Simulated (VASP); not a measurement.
# GdTl3 (Pm-3m) in VASP: single point with PBE

Aim: the single point of GdTl3 with PBE.

All numbers are computed with VASP 6.6.1; they aren't measurements. Logs are shortened: lines on timing, memory, paths and dates and some standing lists are left out, and cuts for length are marked.

### Step 1. Starting point

It takes space group Pm-3m (No. 221, cubic). Conventional cell: a = 4.748 Å, b = 4.748 Å, c = 4.748 Å, α = 90.00°, β = 90.00°, γ = 90.00°. Gd (site symmetry m-3m) has 12 Tl at 3.36 Å as nearest neighbours. Tl (site symmetry 4/mmm) is surrounded by 4 Gd at 3.36 Å and 8 Tl at 3.36 Å.

The cell comes from a database or a generator and needn't be the stable form of this composition.

### Step 2. Single point, PBE, collinear spin, typed start

Input file INCAR:

```
SYSTEM = GdTl3
ALGO = Normal
EDIFF = 1E-7
ENCUT = 520
GGA = PE
ISIF = 2
ISMEAR = 0
ISPIN = 2
LASPH = .True.
LCHARG = .True.
LELF = .True.
LMAXMIX = 6
LORBIT = 11
LREAL = .False.
LVHAR = .True.
LWAVE = .False.
MAGMOM = -7 0 0 0
NBANDS = 40
NELM = 150
PREC = Accurate
SIGMA = 0.1
```

Input file KPOINTS:

```
k-points
0
Gamma
  4 4 4
  0 0 0
```

Input file POSCAR:

```
GdTl3
1.0
    4.7477360000      0.0000000000      0.0000000000
    0.0000000000      4.7477360000      0.0000000000
    0.0000000000      0.0000000000      4.7477360000
Gd Tl
1 3
Direct
    0.0000000000      0.0000000000      0.0000000000
    0.0000000000      0.5000000000      0.5000000000
    0.5000000000      0.5000000000      0.0000000000
    0.5000000000      0.0000000000      0.5000000000
```

Potentials or basis: VASP PAW PBE potentials, release 64 (Gd, Tl_d).

The run is started by

```sh
> cat potpaw_PBE.64/Gd/POTCAR potpaw_PBE.64/Tl_d/POTCAR > POTCAR
> mpirun -np 1 vasp_std > vasp.out
```

OUTCAR:

```text
SYSTEM = GdTl3
   EDIFF = 1E-7
   ENCUT = 520
   GGA = PE
   ISIF = 2
   ISMEAR = 0
   ISPIN = 2
   LASPH = .True.
   LORBIT = 11
   LREAL = .False.
   NELM = 150
   PREC = Accurate

 ion  position               nearest neighbor table
   1  0.000  0.000  0.000-   2 3.36   3 3.36   4 3.36   2 3.36   4 3.36   2 3.36   3 3.36   2 3.36
                             3 3.36   4 3.36   4 3.36   3 3.36
   2  0.000  0.500  0.500-   1 3.36   3 3.36   4 3.36   1 3.36   3 3.36   1 3.36   4 3.36   1 3.36
                             3 3.36   4 3.36   3 3.36   4 3.36
   3  0.500  0.500  0.000-   1 3.36   2 3.36   4 3.36   2 3.36   4 3.36   1 3.36   4 3.36   4 3.36
                             1 3.36   2 3.36   2 3.36   1 3.36
   4  0.500  0.000  0.500-   1 3.36   2 3.36   3 3.36   1 3.36   3 3.36   2 3.36   3 3.36   3 3.36
                             1 3.36   2 3.36   1 3.36   2 3.36

  LATTYP: Found a simple cubic cell.
 ALAT       =     4.7477360000

  Lattice vectors:

 A1 = (   4.7477360000,   0.0000000000,   0.0000000000)
 A2 = (   0.0000000000,   4.7477360000,   0.0000000000)
 A3 = (   0.0000000000,   0.0000000000,   4.7477360000)

Analysis of symmetry for initial positions (statically):
=====================================================================
 Subroutine PRICEL returns:
 Original cell was already a primitive cell.

 Routine SETGRP: Setting up the symmetry group for a
 simple cubic supercell.

 Subroutine GETGRP returns: Found 48 space group operations
 (whereof 48 operations were pure point group operations)
 out of a pool of 48 trial point group operations.

The static configuration has the point symmetry O_h .

Analysis of symmetry for dynamics (positions and initial velocities):
=====================================================================
 Subroutine PRICEL returns:
 Original cell was already a primitive cell.

 Routine SETGRP: Setting up the symmetry group for a
 simple cubic supercell.

 Subroutine GETGRP returns: Found 48 space group operations
 (whereof 48 operations were pure point group operations)
 out of a pool of 48 trial point group operations.

The dynamic configuration has the point symmetry O_h .

Analysis of structural, dynamic, and magnetic symmetry:
=====================================================================
 Subroutine PRICEL returns:
 Original cell was already a primitive cell.

 Routine SETGRP: Setting up the symmetry group for a
[... 123 lines left out ...]
   IVDW    =     0    specifies the selected vdW correction
   LEPSILON=     F    determine dielectric tensor
   LRPA    =     F    only Hartree local field effects (RPA)
 spin polarized calculation
 Gauss-broadening in eV      SIGMA  =   0.10
  energy-cutoff  :      520.00
  volume of cell :      107.02
 maximum number of plane-waves:      2897
 NGX is ok and might be reduce to    36
   NGX = 17   NGY = 17   NGZ = 17

 number of electron      57.0000007 magnetization      -6.8471420

 Free energy of the ion-electron system (eV)
  ---------------------------------------------------
  ext. energy  EPLUGINS =         0.00000000
  ---------------------------------------------------
  free energy    TOTEN  =       -19.48429227 eV

  energy without entropy =      -19.47581933  energy(sigma->0) =      -19.48005580

 E-fermi :   6.6493     XC(G=0): -10.6590

 val. band max:        6.6334705895   @ k =   0.5000   0.5000   0.0000
 cond. band min:       6.7206931788   @ k =   0.2500   0.0000   0.0000
 fundamental gap:      0.0872225894
 Fermi energy:         6.6492842121

 spin component 1

 k-point     1 :       0.0000    0.0000    0.0000
  band No.  band energies     occupation
      1     -35.7707      1.00000
      2     -14.1023      1.00000
      3     -14.1023      1.00000
      4     -14.1023      1.00000
      5      -5.4110      1.00000
      6      -5.3847      1.00000
[... 419 lines left out ...]
     39      11.1266      0.00000
     40      15.1471      0.00000
 Fermi energy:         6.6492842121

 spin component 2

 k-point     1 :       0.0000    0.0000    0.0000
  band No.  band energies     occupation
      1     -38.8772      1.00000
      2     -16.2853      1.00000
      3     -16.2853      1.00000
      4     -16.2853      1.00000
      5      -5.3967      1.00000
      6      -5.3733      1.00000
[... 419 lines left out ...]
     39      10.2214      0.00000
     40      15.0356      0.00000

------------------------ aborting loop because EDIFF is reached ----------------------------------------

  FORCE on cell =-STRESS in cart. coord.  units (eV):
  Direction    XX          YY          ZZ          XY          YZ          ZX
  --------------------------------------------------------------------------------------
  -------------------------------------------------------------------------------------
  Total        1.1842548      1.1842548      1.1842548      0.0000000     -0.0000000      0.0000000
  in kB       17.7294815     17.7294815     17.7294815      0.0000000     -0.0000000      0.0000000
  external PRESSURE =      17.7294815 kB  Pullay stress =       0.0000000 kB

 VOLUME and BASIS-vectors are now :
 -----------------------------------------------------------------------------
  energy-cutoff  :      520.00
  volume of cell :      107.02
      direct lattice vectors                 reciprocal lattice vectors
     4.747736000  0.000000000  0.000000000     0.210626707  0.000000000  0.000000000
     0.000000000  4.747736000  0.000000000     0.000000000  0.210626707  0.000000000
     0.000000000  0.000000000  4.747736000     0.000000000  0.000000000  0.210626707

 POSITION                                       TOTAL-FORCE (eV/Angst)
 -----------------------------------------------------------------------------------
      0.00000      0.00000      0.00000         0.000000      0.000000      0.000000
      0.00000      2.37387      2.37387         0.000000      0.000000      0.000000
      2.37387      2.37387      0.00000         0.000000      0.000000      0.000000
      2.37387      0.00000      2.37387         0.000000      0.000000      0.000000
 -----------------------------------------------------------------------------------
    total drift:                                0.000000      0.000000      0.000000

  FREE ENERGIE OF THE ION-ELECTRON SYSTEM (eV)
  ---------------------------------------------------
  free  energy   TOTEN  =       -19.4842922715 eV

  energy  without entropy=      -19.4758193295  energy(sigma->0) =      -19.48005580

 total charge

# of ion       s       p       d       f       tot
--------------------------------------------------
    1        2.026   5.589   0.519   7.060  15.194
    2        1.112   0.551   9.625   0.000  11.288
    3        1.112   0.551   9.625   0.000  11.288
    4        1.112   0.551   9.625   0.000  11.288
--------------------------------------------------
tot          5.363   7.243  29.394   7.060  49.059

 magnetization (x)

# of ion       s       p       d       f       tot
--------------------------------------------------
    1        0.003   0.083  -0.080  -6.742  -6.737
    2        0.009   0.016   0.001   0.000   0.025
    3        0.009   0.016   0.001   0.000   0.025
    4        0.009   0.016   0.001   0.000   0.025
--------------------------------------------------
tot          0.030   0.130  -0.079  -6.742  -6.660
```

Run time: 4.6 min. Hardware: 1 thread of Intel Xeon Platinum 8375C at 2.90GHz (Ice Lake), shared host; peak memory 0.28 GiB.

Results:

* Free energy: -19.4843 eV
* Pressure: 1.8 GPa
* Band gap on the k mesh: none (metal or under the smearing width)
* Net moment: -6.85 μB per cell
* Site moments: Gd -6.74; Tl +0.03 μB
* Valence electrons inside the program's atomic spheres: Gd 15.19; Tl 11.29

Levels at points of the mesh, in eV from the Fermi level:
Spin up:
```csv
k point,band 23,band 24,band 25,band 26,band 27,band 28
"(0.00, 0.00, 0.00)",-1.35,-1.35,-1.35,0.21,0.21,0.21
"(0.50, 0.00, 0.00)",-1.11,-1.11,-0.58,0.20,0.20,0.32
"(0.50, 0.50, 0.00)",-3.39,-0.02,-0.02,0.24,0.24,0.31
"(0.50, 0.50, 0.50)",-3.35,-1.98,-1.98,-1.98,0.31,0.31
```
Spin down:
| k point | band 28 | band 29 | band 30 | band 31 | band 32 | band 33 | band 34 | band 35 | band 36 | band 37 |
| --- | --- | --- | --- | --- | --- | --- | --- | --- | --- | --- |
| (0.00, 0.00, 0.00) | -4.06 | -4.06 | -1.28 | -1.28 | -1.28 | 2.01 | 2.01 | 2.01 | 2.49 | 2.49 |
| (0.50, 0.00, 0.00) | -4.89 | -3.34 | -1.30 | -1.30 | -0.88 | 0.88 | 1.84 | 1.84 | 1.96 | 2.79 |
| (0.50, 0.50, 0.00) | -4.88 | -4.88 | -3.55 | -0.37 | -0.37 | 1.05 | 2.10 | 2.14 | 2.35 | 2.35 |
| (0.50, 0.50, 0.50) | -4.90 | -4.90 | -3.20 | -2.09 | -2.09 | -2.09 | 2.12 | 2.63 | 2.63 | 3.57 |

Caveat: without U or exact exchange the f levels are misplaced, which can shift volumes.
